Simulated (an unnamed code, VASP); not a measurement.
**InHO2: VASP beside the unnamed code**

Aim: how closely do two programs agree when they are given the same cell, functional and k mesh? The cell is taken from a series of runs on this material, whose earlier steps may have relaxed, scaled, displaced or heated it; both programs get it as it stands.

Calculated with the unnamed code; plane waves, with VASP 6.6.1 beside it; HSE06.

## 1. The starting structure

Symmetry: Pnnm, No. 58, orthorhombic system. The conventional cell has a = 4.509 Å, b = 5.258 Å, c = 3.276 Å, α = 90.00°, β = 90.00°, γ = 90.00°. Nearest to In lie 6 O at 2.18 Å. Nearest to H lie 2 O at 1.21 Å. O has 1 H at 1.21 Å and 3 In at 2.18 Å nearest. Farther neighbours and most contacts between anions are not listed.

## 2. The unnamed code: single point, HSE06

Unnamed-code runs on PAW files that the input asks for by source.

With cell and atoms fixed, the geometry can't cause a difference; cores, projectors, grids and the points listed under the comparison can.

Input file input.yaml:

```yaml
crystal:
  lattice:
    - [4.5085608821, 0.0, 0.0]
    - [0.0, 5.2583612626, 0.0]
    - [0.0, 0.0, 3.2763589048]
  atoms:
    - { symbol: In, position: [0.5, 0.5, 0.5] }
    - { symbol: In, position: [0.0, 0.0, 0.0] }
    - { symbol: H, position: [0.5, 0.0, 0.5] }
    - { symbol: H, position: [0.0, 0.5, 0.0] }
    - { symbol: O, position: [0.2795201503, 0.8686657686, 0.5] }
    - { symbol: O, position: [0.7204798497, 0.1313342314, 0.5] }
    - { symbol: O, position: [0.2204798497, 0.3686657686, 0.0] }
    - { symbol: O, position: [0.7795201503, 0.6313342314, 0.0] }
kpoints:
  mp_grid: { grid: [3, 3, 4] }
hamiltonian:
  xc: hse06
  pseudopotentials: { kind: paw, source: dft }
scf:
  occupations: { method: fixed }
  n_extra_bands: 6
  lower_state_search: "off"
  convergence: { dr2_threshold: 1.0e-09 }
output:
  eigenvalues: true
```

Run with:

```
> dft run input.yaml --threads 8 --pin off --max-ram 18432MiB --backend cpu --events-out ev --progress --plain --runs-dir out
```

Numbers of over 12 decimals in the logs are rounded to 6 here.

The log of the run:

```text
scf.n_extra_bands = 6 over 34 filled bands (N_el = 68.0): the run solves 40 bands
Engine: dft, aarch64-unknown-linux-gnu
Pseudopotentials: kind: paw
Pseudopotential: In, paw, valence charge 21, recommended cutoff 710 eV (normal), In.paw
Pseudopotential: H, paw, valence charge 1, recommended cutoff 800 eV (normal), H.paw
Pseudopotential: O, paw, valence charge 6, recommended cutoff 930 eV (normal), O.paw
Functional definition: HSE06
  parameter a = 0.25
  parameter omega = 0.11/bohr
  exchange = pbe_x - a*pbe_x_sr(omega) + a*exact_x_sr(omega)
  correlation = pbe_c
davidson cushion auto → on  (no smearing: the cushion is to keep the highest requested band from converging to the state above it; pin scf.eigensolver.cushion to override)
Crystal: 8 atoms, lattice volume = 77.675 Å³
Basis set: ecut = 930 eV, 4989 PW (Γ)
Bands: 40, of which v1, the nominal top of the filled ones, is band 34 counted from 1 (33 counted from 0)
Symmetry: 8 space group operations
Space group: Pnnm (ITA 58), of the structure as read, at distance tolerance 4.3e-5 Å
k-points: 12 of 36
Non-local potential: In, projectors of the file, l = 0: 3, l = 1: 3, l = 2: 2, l = 3: 2
Non-local potential: H, projectors of the file, l = 0: 2, l = 1: 1, l = 2: 1
Non-local potential: O, projectors of the file, l = 0: 2, l = 1: 2, l = 2: 1
PAW form: soft (Blöchl's): semilocal exchange-correlation on the pseudo side does not see the compensation charge
PAW frozen core: In, regenerated for the run's functional, and the local potential with it (the file was generated under x = pbe(κ = 0.804, μ = 0.219515), c = pbe(β = 0.066725))
PAW frozen core: O, regenerated for the run's functional, and the local potential with it (the file was generated under x = pbe(κ = 0.804, μ = 0.219515), c = pbe(β = 0.066725))
PAW one-centre angular grid: In, 590 points (default); XC on 64 Gauss nodes
PAW one-centre angular grid: H, 110 points (default); XC on 64 Gauss nodes
PAW one-centre angular grid: O, 110 points (default); XC on 64 Gauss nodes
Initial density: superposition of atomic densities (chi_scale 0.1, normalization cell, long waves kept (reshape's long-wave potential 0.01 eV rms))
Initial wavefunctions: pseudopotential atomic-orbital guess
Functional: x = pbe(κ = 0.804, μ = 0.219515), c = pbe(β = 0.066725), warm-up for x = pbe(κ = 0.804, μ = 0.219515) + 0.25 (exact − pbe) at short range (hse, ω = 0.207870 Å⁻¹), c = pbe(β = 0.066725); HSE06 as pw.x's `hse` composes it (authors' and Libxc's form: `xc: wpbeh`)
SCF iter   1: F=—  HF=-20239.283210 eV  |F-HF|=—  |Δ(HF+E_count)|=         —  Δρ=1.22e-1  dr2=7.76e0  ethr=1.00e-1  ⟨swp⟩=4.1  Hψ=1385  notcnv=0
preconditioner: auto → none  [insulator: Δε(μ)=1.992 eV  Ē_g=17.735 eV  n_scr=28 (ndim 8)  ℏωp=30.4 eV  f_vac=0.000]
iter 2 solved again at ethr=6.55e-4 eV; its pass at ethr=1.14e-2 eV (dr2=4.45e-1 eV) is discarded
SCF iter   2: F=—  HF=-20236.819078 eV  |F-HF|=—  |Δ(HF+E_count)|=    2.46e0  Δρ=4.21e-2  dr2=4.49e-1  ethr=6.55e-4  ⟨swp⟩=2.7  Hψ=2391  notcnv=0  defer=3
SCF iter   3: F=—  HF=-20236.815194 eV  |F-HF|=—  |Δ(HF+E_count)|=   3.88e-3  Δρ=1.95e-2  dr2=8.74e-2  ethr=6.55e-4  ⟨swp⟩=2.1  Hψ=1057  notcnv=0
SCF iter   4: F=—  HF=-20236.851760 eV  |F-HF|=—  |Δ(HF+E_count)|=   3.66e-2  Δρ=1.02e-2  dr2=6.44e-2  ethr=1.29e-4  ⟨swp⟩=3.0  Hψ=1254  notcnv=0
SCF iter   5: F=-20236.835990 eV  HF=-20236.835917 eV  |F-HF|=7.27e-5  |Δ(HF+E_count)|=   1.58e-2  Δρ=5.90e-4  dr2=9.69e-5  ethr=9.48e-5  ⟨swp⟩=2.0  Hψ=2255  notcnv=0
SCF 1 stopped early in 5 iterations: F = -20236.835990 eV  dr2 = 9.69e-5
  greatest PAW one-centre occupation: 0.994 electrons in one spin orbital (limit 2), on the In atom at site 1 (counted from 0), in its partial waves of l = 0
Initial density: handed on by an earlier stage of this run
Initial wavefunctions: those handed on with the density
Functional: x = pbe(κ = 0.804, μ = 0.219515) + 0.25 (exact − pbe) at short range (hse, ω = 0.207870 Å⁻¹), c = pbe(β = 0.066725); HSE06 as pw.x's `hse` composes it (authors' and Libxc's form: `xc: wpbeh`)
Exchange kernel: α = 0.2500, screened, ω = 0.2079 Å⁻¹, Wigner–Seitz truncation, v(0) = 1015.6326 eV·Å³, q-mesh 3×3×4, nearest image of the exchange supercell L = 13.11 Å, pair-density grid 30×36×24, without the augmentation charges, whose exchange is taken in its separable form by FFT convolution over the k-point mesh (sized by the pseudopotential files, 45×54×36 at the most), smooth part of the exact exchange by density-matrix convolution
Frozen-core exchange: fock
SCF iter   1: F=—  HF=-20243.899356 eV  |F-HF|=—  |Δ(HF+E_count)|=         —  Δρ=1.07e-2  dr2=5.65e-2  ethr=1.43e-6  ⟨swp⟩=7.4  Hψ=2277  notcnv=0
preconditioner: auto → none  [insulator: Δε(μ)=3.725 eV  Ē_g=19.297 eV  n_scr=28 (ndim 8)  ℏωp=30.4 eV  f_vac=0.048]
SCF iter   2: F=—  HF=-20243.884283 eV  |F-HF|=—  |Δ(HF+E_count)|=   1.51e-2  Δρ=4.13e-3  dr2=8.09e-3  ethr=1.43e-6  ⟨swp⟩=3.9  Hψ=1574  notcnv=0
SCF iter   3: F=—  HF=-20243.907959 eV  |F-HF|=—  |Δ(HF+E_count)|=   2.37e-2  Δρ=1.32e-3  dr2=1.05e-3  ethr=1.43e-6  ⟨swp⟩=3.9  Hψ=1568  notcnv=0
SCF iter   4: F=—  HF=-20243.907712 eV  |F-HF|=—  |Δ(HF+E_count)|=   2.48e-4  Δρ=9.90e-5  dr2=3.25e-5  ethr=1.31e-6  ⟨swp⟩=2.2  Hψ=1060  notcnv=0
SCF iter   5: F=-20243.907964 eV  HF=-20243.907974 eV  |F-HF|=1.02e-5  |Δ(HF+E_count)|=   2.62e-4  Δρ=1.47e-4  dr2=1.49e-5  ethr=3.80e-9  ⟨swp⟩=4.9  Hψ=1886  notcnv=0
SCF 2 stopped early in 5 iterations: F = -20243.907964 eV  dr2 = 1.49e-5
hybrid outer 1: dexx = +2.867e-2 eV, tail = 4.68e-5 eV
Exchange kernel: α = 0.2500, screened, ω = 0.2079 Å⁻¹, Wigner–Seitz truncation, v(0) = 1015.6326 eV·Å³, q-mesh 3×3×4, nearest image of the exchange supercell L = 13.11 Å, pair-density grid 30×36×24, without the augmentation charges, whose exchange is taken in its separable form by FFT convolution over the k-point mesh (sized by the pseudopotential files, 45×54×36 at the most), smooth part of the exact exchange by density-matrix convolution
Frozen-core exchange: fock
SCF iter   1: F=—  HF=-20243.907894 eV  |F-HF|=—  |Δ(HF+E_count)|=         —  Δρ=4.08e-5  dr2=9.39e-7  ethr=3.44e-7  ⟨swp⟩=2.9  Hψ=1073  notcnv=0
preconditioner: auto → none  [insulator: Δε(μ)=3.752 eV  Ē_g=19.311 eV  n_scr=28 (ndim 8)  ℏωp=30.4 eV  f_vac=0.054]
iter 2 solved again at ethr=1.13e-10 eV; its pass at ethr=1.29e-9 eV (dr2=7.69e-8 eV) is discarded
SCF iter   2: F=—  HF=-20243.907895 eV  |F-HF|=—  |Δ(HF+E_count)|=   4.21e-7  Δρ=1.99e-5  dr2=1.06e-7  ethr=1.13e-10  ⟨swp⟩=2.2  Hψ=2525  notcnv=0
SCF iter   3: F=—  HF=-20243.907895 eV  |F-HF|=—  |Δ(HF+E_count)|=   6.71e-9  Δρ=8.15e-6  dr2=1.39e-8  ethr=1.13e-10  ⟨swp⟩=3.0  Hψ=1212  notcnv=0
SCF iter   4: F=—  HF=-20243.907895 eV  |F-HF|=—  |Δ(HF+E_count)|=   7.38e-8  Δρ=5.73e-6  dr2=2.08e-8  ethr=6.34e-12  ⟨swp⟩=5.2  Hψ=1521  notcnv=0  defer=7
SCF iter   5: F=-20243.907895 eV  HF=-20243.907895 eV  |F-HF|=1.35e-10  |Δ(HF+E_count)|=   6.48e-9  Δρ=4.61e-7  dr2=2.64e-10  ethr=6.34e-12  ⟨swp⟩=3.0  Hψ=1336  notcnv=0
SCF 3 converged in 5 iterations: F = -20243.907895 eV  dr2 = 2.64e-10
hybrid outer 2: dexx = +6.505e-7 eV, tail = 4.01e-9 eV, Δε = 2.81e-3 eV (about 3.66e-5 eV left of the loop's levels)
the search or the solves at the SCF's close seem to have found levels that the self-consistency loop had missed (the run counts 1). By its estimate they hold under 1e-12 electrons; where the run keeps them, the occupations were computed again with them
hybrid SCF converged: 2 outer / 10 inner (+5 warm-up), last move |dexx| = 6.51e-7 eV, tail = 4.01e-9 eV
Stability not checked: this state was not tested for a lower state beside it, because the functional holds exact exchange (a hybrid, or Hartree-Fock), whose exchange loop this test does not read (fock_operator; see scf.lower_state_search)
Free energy (F): -20243.907895 eV
Frozen-core exchange: fock
Harris-Foulkes:  -20243.907895 eV  (|F-HF|=1.35e-10)
Internal energy: -20243.907895 eV  (E = F + TS)
E sigma→0 (E₀):  -20243.907895 eV
Fermi energy:    7.907830 eV
--- Per-component energies (eV) ---
  E_band       = -1302.789765
  E_kinetic    = 2811.719165
  E_local      = -12916.648382  (includes V_loc(G=0)·N_el)
  E_nonlocal   = 3342.864987
  E_hartree    = 4339.340282
  E_xc         = -676.381417
  E_vxc        = -870.254695  (∫ρ·V_xc dr)
  E_exx        = -274.771651  (= α·E_x^exact, valence–valence)
  E_paw        = -9243.022677  (= ΣΔE_a)
  E_vpaw       = -1799.607974  (= ΣTr[D̂ρ^β])
  E_aug_tail   = 0.000051  (compensation charges beyond the density's cutoff)
  E_ewald      = -7625.655764
  E_core_change = -1.352488  (= ΣΔE_core)
  E_smearing   = -0.000000  (= −TS)
  E_closure    = -0.000000  (closes the sum)
  Σ components = -20243.907895   (vs F -20243.907895, Δ=-3.64e-12)
--- Band table (eV; the first three rows and the last of 12) ---
  k-point 0: bands = [... 30 lower, 7.6532, 7.7225, 7.8276, 7.9078, 11.6596, 16.7617, 16.9349, 18.1697, ... 2 higher]
  k-point 1: bands = [... 30 lower, 7.0427, 7.2279, 7.3654, 7.7972, 13.7907, 17.4728, 18.6220, 19.5238, ... 2 higher]
  k-point 2: bands = [... 30 lower, 6.1569, 6.1569, 7.4936, 7.4936, 16.4959, 16.4959, 19.1895, 19.1895, ... 2 higher]
  k-point 11: bands = [... 30 lower, 6.6669, 7.1752, 7.6682, 7.7069, 15.9383, 16.3451, 18.1953, 19.0401, ... 2 higher]
```

Run time: 23 s. Hardware: 8 threads of Arm Neoverse V1, shared host; peak memory 5.2 GiB.

In the SCF lines HF is the Harris–Foulkes energy and dr2 the Hartree energy of the density residual, in eV; the loop may stop once dr2 is under the threshold and the program's other checks hold. Hψ counts applications of the Hamiltonian.

## 3. VASP: single point, HSE06

The same cell, functional and mesh now go to VASP, with its own data sets.

Lines of VASP's logs that name or quote its potential files are left out.

The run reads the wave functions of an earlier VASP run, which isn't shown here.

Input file INCAR:

```
SYSTEM = InHO2
PREC = Accurate
ENCUT = 520
EDIFF = 1E-06
NELM = 100
ISMEAR = 0
SIGMA = 0.01
LREAL = .FALSE.
ALGO = Normal
LHFCALC = .TRUE.
AEXX = 0.25
GGA = PE
HFSCREEN = 0.208
LASPH = .TRUE.
NBANDS = 34
PRECFOCK = Fast
LORBIT = 11
LWAVE = .FALSE.
LCHARG = .FALSE.
KPAR = 4
NCORE = 2
ISIF = 2
```

Input file POSCAR:

```
InHO2
1.0
    4.5085608821      0.0000000000      0.0000000000
    0.0000000000      5.2583612626      0.0000000000
    0.0000000000      0.0000000000      3.2763589048
In H O
2 2 4
Direct
    0.5000000000      0.5000000000      0.5000000000
    0.0000000000      0.0000000000      0.0000000000
    0.5000000000      0.0000000000      0.5000000000
    0.0000000000      0.5000000000      0.0000000000
    0.2795201503      0.8686657686      0.5000000000
    0.7204798497      0.1313342314      0.5000000000
    0.2204798497      0.3686657686      0.0000000000
    0.7795201503      0.6313342314      0.0000000000
```

Input file KPOINTS:

```
Automatic mesh
0
Gamma
3 3 4
0 0 0
```

Potentials, in the order of the species: In_d, H and O (PBE family, release 64).

Run with:

```
> mpirun -np 8 vasp_std
```

The log of the run:

```text
[banner, memory and clock lines left out]
running    8 mpi-ranks, on    1 nodes
 distrk:  each k-point on    2 cores,    4 groups
 distr:  one band on    2 cores,    1 groups

 POSCAR found type information on POSCAR InH O
 POSCAR found :  3 types and       8 ions
 LDA part: xc-table for (Slater+PW92), standard interpolation
 found WAVECAR, reading the header
 POSCAR, INCAR and KPOINTS ok, starting setup
 FFT: planning ... GRIDC
 FFT: planning ... GRID_SOFT
 FFT: planning ... GRID
 reading WAVECAR
 the WAVECAR file was read successfully
 initial charge from wavefunction
 entering main loop
       N       E                     dE             d eps       ncg     rms          rms(c)
DAV:   1    -0.531192628588E+02   -0.53119E+02   -0.12081E+00  1026   0.966E+00    0.331E+00
DAV:   2    -0.531404726277E+02   -0.21210E-01   -0.90241E-02  1000   0.166E+00    0.513E+00
DAV:   3    -0.531363397606E+02    0.41329E-02   -0.93993E-03  1312   0.723E-01    0.406E+00
DAV:   4    -0.531354863330E+02    0.85343E-03   -0.11446E-03  1096   0.298E-01    0.250E+00
DAV:   5    -0.531351383177E+02    0.34802E-03   -0.20006E-04  1264   0.176E-01    0.151E+00
DAV:   6    -0.531350282032E+02    0.11011E-03   -0.73597E-05   924   0.859E-02    0.912E-01
DAV:   7    -0.531349951697E+02    0.33034E-04   -0.15717E-05  1240   0.410E-02    0.560E-01
DAV:   8    -0.531349851568E+02    0.10013E-04   -0.51901E-06  1048   0.244E-02    0.340E-01
DAV:   9    -0.531349827283E+02    0.24285E-05   -0.19686E-06   668   0.148E-02    0.204E-01
DAV:  10    -0.531349822990E+02    0.42928E-06   -0.12895E-06   538   0.114E-02
   1 F= -.53134982E+02 E0= -.53134982E+02  d E =-.119830E-44
```

Hardware: 8 MPI ranks of AMD EPYC 7R43 (Zen 3), shared host.

OUTCAR, selected parts (step 3):

```text
ion  position               nearest neighbor table
   1  0.500  0.500  0.500-   5 2.18   6 2.18   7 2.18   8 2.18   7 2.18   8 2.18   2 3.83   2 3.83
                             2 3.83   2 3.83   2 3.83   2 3.83   2 3.83   2 3.83
   2  0.000  0.000  0.000-   7 2.18   8 2.18   5 2.18   6 2.18   5 2.18   6 2.18   1 3.83   1 3.83
                             1 3.83   1 3.83   1 3.83   1 3.83   1 3.83   1 3.83
   3  0.500  0.000  0.500-   5 1.21   6 1.21
   4  0.000  0.500  0.000-   7 1.21   8 1.21
   5  0.280  0.869  0.500-   3 1.21   1 2.18   2 2.18   2 2.18
   6  0.720  0.131  0.500-   3 1.21   1 2.18   2 2.18   2 2.18
   7  0.220  0.369  0.000-   4 1.21   2 2.18   1 2.18   1 2.18
   8  0.780  0.631  0.000-   4 1.21   2 2.18   1 2.18   1 2.18

  LATTYP: Found a simple orthorhombic cell.
 ALAT       =     3.2763589048
 B/A-ratio  =     1.3760888270
 C/A-ratio  =     1.6049405500

 Subroutine GETGRP returns: Found  8 space group operations
 (whereof  4 operations were pure point group operations)

The static configuration has the point symmetry C_2h.
 The point group associated with its full space group is D_2h.

 Found     12 irreducible k-points:

   k-points           NKPTS =     12   k-points in BZ     NKDIM =     36   number of bands    NBANDS=     34

   dimension x,y,z NGX =    36 NGY =   40 NGZ =   24
   dimension x,y,z NGXF=    72 NGYF=   80 NGZF=   48

   ENCUT  =  520.0 eV  38.22 Ry    6.18 a.u.   8.38  9.78  6.09*2*pi/ulx,y,z

   NELECT =      52.0000    total number of electrons

 k-points in reciprocal lattice and weights: Automatic mesh
   0.00000000  0.00000000  0.00000000       0.028
   0.33333333  0.00000000  0.00000000       0.056
   0.00000000  0.33333333  0.00000000       0.056
   0.33333333  0.33333333  0.00000000       0.111
   0.00000000  0.00000000  0.25000000       0.056
   0.33333333  0.00000000  0.25000000       0.111
   0.00000000  0.33333333  0.25000000       0.111
   0.33333333  0.33333333  0.25000000       0.222
   0.00000000  0.00000000  0.50000000       0.028
   0.33333333  0.00000000  0.50000000       0.056
   0.00000000  0.33333333  0.50000000       0.056
   0.33333333  0.33333333  0.50000000       0.111

  exchange ACFDT corr.  =         0.00000000  see jH, gK, PRB 81, 115126

 average (electrostatic) potential at core
       1 -87.7839       2 -87.7839       3 -27.5411       4 -27.5411       5 -62.5946
       6 -62.5946       7 -62.5946       8 -62.5946

 E-fermi :   3.5943

 k-point     1 :       0.0000    0.0000    0.0000
  band No.  band energies     occupation
    ...
     22       3.1057      2.00000
     23       3.2412      2.00000
     24       3.3134      2.00000
     25       3.4168      2.00000
     26       3.4970      2.00000
     27       7.2375      0.00000
     28      12.3404      0.00000
     29      12.5191      0.00000
     30      13.7568      0.00000
     31      16.8064      0.00000
    ...

 k-point     2 :       0.3333    0.0000    0.0000
  band No.  band energies     occupation
    ...
     22       2.3959      2.00000
     23       2.9197      2.00000
     24       2.9850      2.00000
     25       3.2031      2.00000
     26       3.2114      2.00000
     27       9.0258      0.00000
     28      11.1052      0.00000
     29      12.4461      0.00000
     30      12.5450      0.00000
     31      16.5330      0.00000
    ...

 k-point     3 :       0.0000    0.3333    0.0000
  band No.  band energies     occupation
    ...
     22       2.3848      2.00000
     23       2.5831      2.00000
     24       3.0465      2.00000
     25       3.4463      2.00000
     26       3.4832      2.00000
     27       8.9017      0.00000
     28      11.3729      0.00000
     29      13.7420      0.00000
     30      14.3671      0.00000
     31      16.3408      0.00000
    ...

  Total        0.1807263      0.4948765      0.7069568     -0.0000000      0.0000000      0.0000000
  in kB        3.7277954     10.2076932     14.5822195     -0.0000000      0.0000000      0.0000000
  external PRESSURE =       9.5059027 kB  Pullay stress =       0.0000000 kB

  energy-cutoff  :      520.00
  volume of cell :       77.67
      direct lattice vectors                 reciprocal lattice vectors
     4.508560882  0.000000000  0.000000000     0.221800265  0.000000000  0.000000000
     0.000000000  5.258361263  0.000000000     0.000000000  0.190173316  0.000000000
     0.000000000  0.000000000  3.276358905     0.000000000  0.000000000  0.305216867

 POSITION                                       TOTAL-FORCE (eV/Angst)
 -----------------------------------------------------------------------------------
      2.25428      2.62918      1.63818         0.000000      0.000000     -0.000000
      0.00000      0.00000      0.00000         0.000000      0.000000     -0.000000
      2.25428      0.00000      1.63818         0.000000      0.000000     -0.000000
      0.00000      2.62918      0.00000         0.000000      0.000000     -0.000000
      1.26023      4.56776      1.63818         0.106074      0.110388     -0.000000
      3.24833      0.69060      1.63818        -0.106074     -0.110388     -0.000000
      0.99405      1.93858      0.00000        -0.106074      0.110388      0.000000
      3.51451      3.31978      0.00000         0.106074     -0.110388     -0.000000
 -----------------------------------------------------------------------------------
    total drift:                                0.000002     -0.000000      0.000000

  FREE ENERGIE OF THE ION-ELECTRON SYSTEM (eV)
  ---------------------------------------------------
  free  energy   TOTEN  =       -53.1349822990 eV

  energy  without entropy=      -53.1349822990  energy(sigma->0) =      -53.13498230

 total charge
# of ion       s       p       d       tot
------------------------------------------
    1        0.611   0.645  10.087  11.343
    2        0.611   0.645  10.087  11.343
    3        0.465   0.109   0.000   0.573
    4        0.465   0.109   0.000   0.573
    5        1.562   3.540   0.000   5.101
    6        1.562   3.540   0.000   5.101
    7        1.562   3.540   0.000   5.101
    8        1.562   3.540   0.000   5.101
--------------------------------------------------
tot          8.398  15.665  20.174  44.237

[... 3 further parts left out ...]
```

The k-mesh is coarse for exact exchange; levels may shift by about 0.1 eV on a finer one.

## 4. Comparison

Known differences besides the potentials themselves: exact exchange at q = 0 is treated differently, which shows on coarse meshes; VASP keeps PBE cores, the unnamed code makes them for the functional; fixed occupations in the unnamed code, narrow Gaussian smearing in VASP; the data sets hold 68 valence electrons in the unnamed code (on PAW files that the input asks for by source) and 52 in VASP; the cutoff is 930 eV in the unnamed code and 520 eV in VASP; VASP takes a coarser grid for exact exchange (PRECFOCK = Fast). Total energies have different zeros and are not compared.

Both answers:

```tsv
quantity	unnamed code	VASP	difference
gap on the k mesh (eV)	3.752	3.740	+0.011
```

A gap on the mesh is an upper bound, since the band edges may lie between its points.

## 5. Outcome

```yaml
difference_in_gap_on_the_k_mesh_single_point_hse06: 0.011 eV
```

**Reading.** The difference in gap on the k mesh is 0.011 eV (single point, HSE06), within the 0.08 eV picked in this series as the mark of a large difference. The data sets hold unlike numbers of valence electrons (68 in the unnamed code and 52 in VASP), so part of the differences may come from the potentials. Such differences can come from data sets, numerical settings and the points named under the comparisons, not from the functional's error against experiment.

[Lines on the potential files, build, host, timing and source positions are cut from VASP's logs without a mark.]

[Logs are printed without paths, hosts, clocks, repeated set-up lines and the standing remarks that a program may print on its own settings, such as how far it seeks lower states.]

[Hosts, paths, dates, database ids (printed as entryN), source tags and the programs' standing remarks are cut or masked in the printed files.]

[VASP runs that did not converge can be left out without a line of their own.]
